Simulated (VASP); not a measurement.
# Settings for NaH: optical response with local fields

NaH, Fm-3m (no. 225), 2 atoms in the cell. PBE, dielectric function with local fields from the Dyson equation; PAW potentials Na_sv_GW, H_GW (PBE set). VASP 6.6.1.

Wanted: ε at zero frequency, electronic within 1 %; peak of the loss function within 0.4 eV.

Kernel: RPA (Hartree).

POSCAR:
```
NaH
1.0
    0.0000000000      2.4400000000      2.4400000000
    2.4400000000      0.0000000000      2.4400000000
    2.4400000000      2.4400000000      0.0000000000
Na H
1 1
Direct
    0.0000000000      0.0000000000      0.0000000000
    0.5000000000      0.5000000000      0.5000000000
```

The series start from Cutoff of the response function (eV): 100; Frequency points: 80; Bands in all (NBANDS): 37; k mesh: 6 × 6 × 6. Each series keeps the choices made before it, and each single choice may use up half of a tolerance. Times cover all steps of a run.

## Cutoff of the response function (eV)

| Cutoff of the response function (eV) | ε at zero frequency, electronic | Peak of the loss function (eV) | Time (s) |
|---|---|---|---|
| 25 | 2.976 | 10.27 | 25 |
| 50 | 2.872 | 10.23 | 22 |
| 100 | 2.859 | 10.23 | 28 |
| 150 | 2.859 | 10.23 | 22 |
| 200 (reference) | 2.858 | 10.23 | 24 |

Chosen: 50, the loosest value from which every tighter one stays within half of the tolerance.

## Frequency points

| Frequency points | ε at zero frequency, electronic | Peak of the loss function (eV) | Time (s) |
|---|---|---|---|
| 12 | 2.857 | 11.36 | 21 |
| 24 | 2.857 | 11.23 | 21 |
| 48 | 2.903 | 10.69 | 20 |
| 80 (reference) | 2.872 | 10.23 | 22 |

Chosen: 80; the next looser run is off by more than half of the tolerance, so convergence isn't shown beyond this value.

## Bands in all (NBANDS)

| Bands in all (NBANDS) | ε at zero frequency, electronic | Peak of the loss function (eV) | Time (s) |
|---|---|---|---|
| 13 | 2.819 | 10.55 | 12 |
| 21 | 2.85 | 10.47 | 14 |
| 37 | 2.872 | 10.23 | 22 |
| 69 (reference) | 2.886 | 10.36 | 30 |

Chosen: 37.

## k mesh

| k mesh | ε at zero frequency, electronic | Peak of the loss function (eV) | Time (s) |
|---|---|---|---|
| 4 × 4 × 4 | 2.896 | 10.22 | 10 |
| 6 × 6 × 6 | 2.872 | 10.23 | 22 |
| 8 × 8 × 8 (reference) | 2.874 | 10.15 | 54 |

Chosen: 6 × 6 × 6.

## All choices together

| Input | ε at zero frequency, electronic | Peak of the loss function (eV) | Time (s) |
|---|---|---|---|
| default bands, cutoff and frequencies, which give no response at all (naive) | 1 | – | 336 |
| chosen settings | 2.872 | 10.23 | 22 |
| reference settings throughout | 2.871 | 10.35 | 111 |

The chosen settings stay within the tolerance of the reference run, but the reference itself isn't shown to be converged in: Frequency points.

## The input

INCAR.step1:
```
SYSTEM = NaH
  PREC = Accurate
  ENCUT = 380
  ISMEAR = 0
  SIGMA = 0.02
  EDIFF = 1E-8
  LASPH = .True.
  KPAR = 4
  LWAVE = .True.
  LCHARG = .False.
```

INCAR.step2, as INCAR.step1 but for:
```
- EDIFF = 1E-8
+ EDIFF = 1E-7
+ ALGO = Exact
+ NELM = 1
+ LOPTICS = .True.
+ ISTART = 1
+ NBANDS = 37
+ NEDOS = 2000
```

INCAR.step3:
```
SYSTEM = NaH
  PREC = Accurate
  ENCUT = 380
  ISMEAR = 0
  SIGMA = 0.02
  LASPH = .True.
  KPAR = 4
  LWAVE = .False.
  LCHARG = .False.
  ALGO = CHI
  ISTART = 1
  NBANDS = 37
  ENCUTGW = 50
  NOMEGA = 80
  LRPA = .True.
  CSHIFT = 0.3
```

KPOINTS:
```
Automatic mesh
0
Gamma
  6 6 6
  0 0 0
```

Commands (each step's output is kept before the next begins):
```
cat potpaw_PBE.64/Na_sv_GW/POTCAR potpaw_PBE.64/H_GW/POTCAR > POTCAR
cp INCAR.step1 INCAR
mpirun -np 4 vasp_std > vasp.out
cp INCAR.step2 INCAR
mpirun -np 4 vasp_std > vasp.out
cp INCAR.step3 INCAR
mpirun -np 4 vasp_std > vasp.out
```

Limits: The 6×6×6 mesh is coarse for a spectrum: peaks stand apart that a denser mesh merges.

The chosen input took VASP 6.6.1 22 s on 4 cores (Intel Xeon Platinum 8488C (Sapphire Rapids)), a shared host.
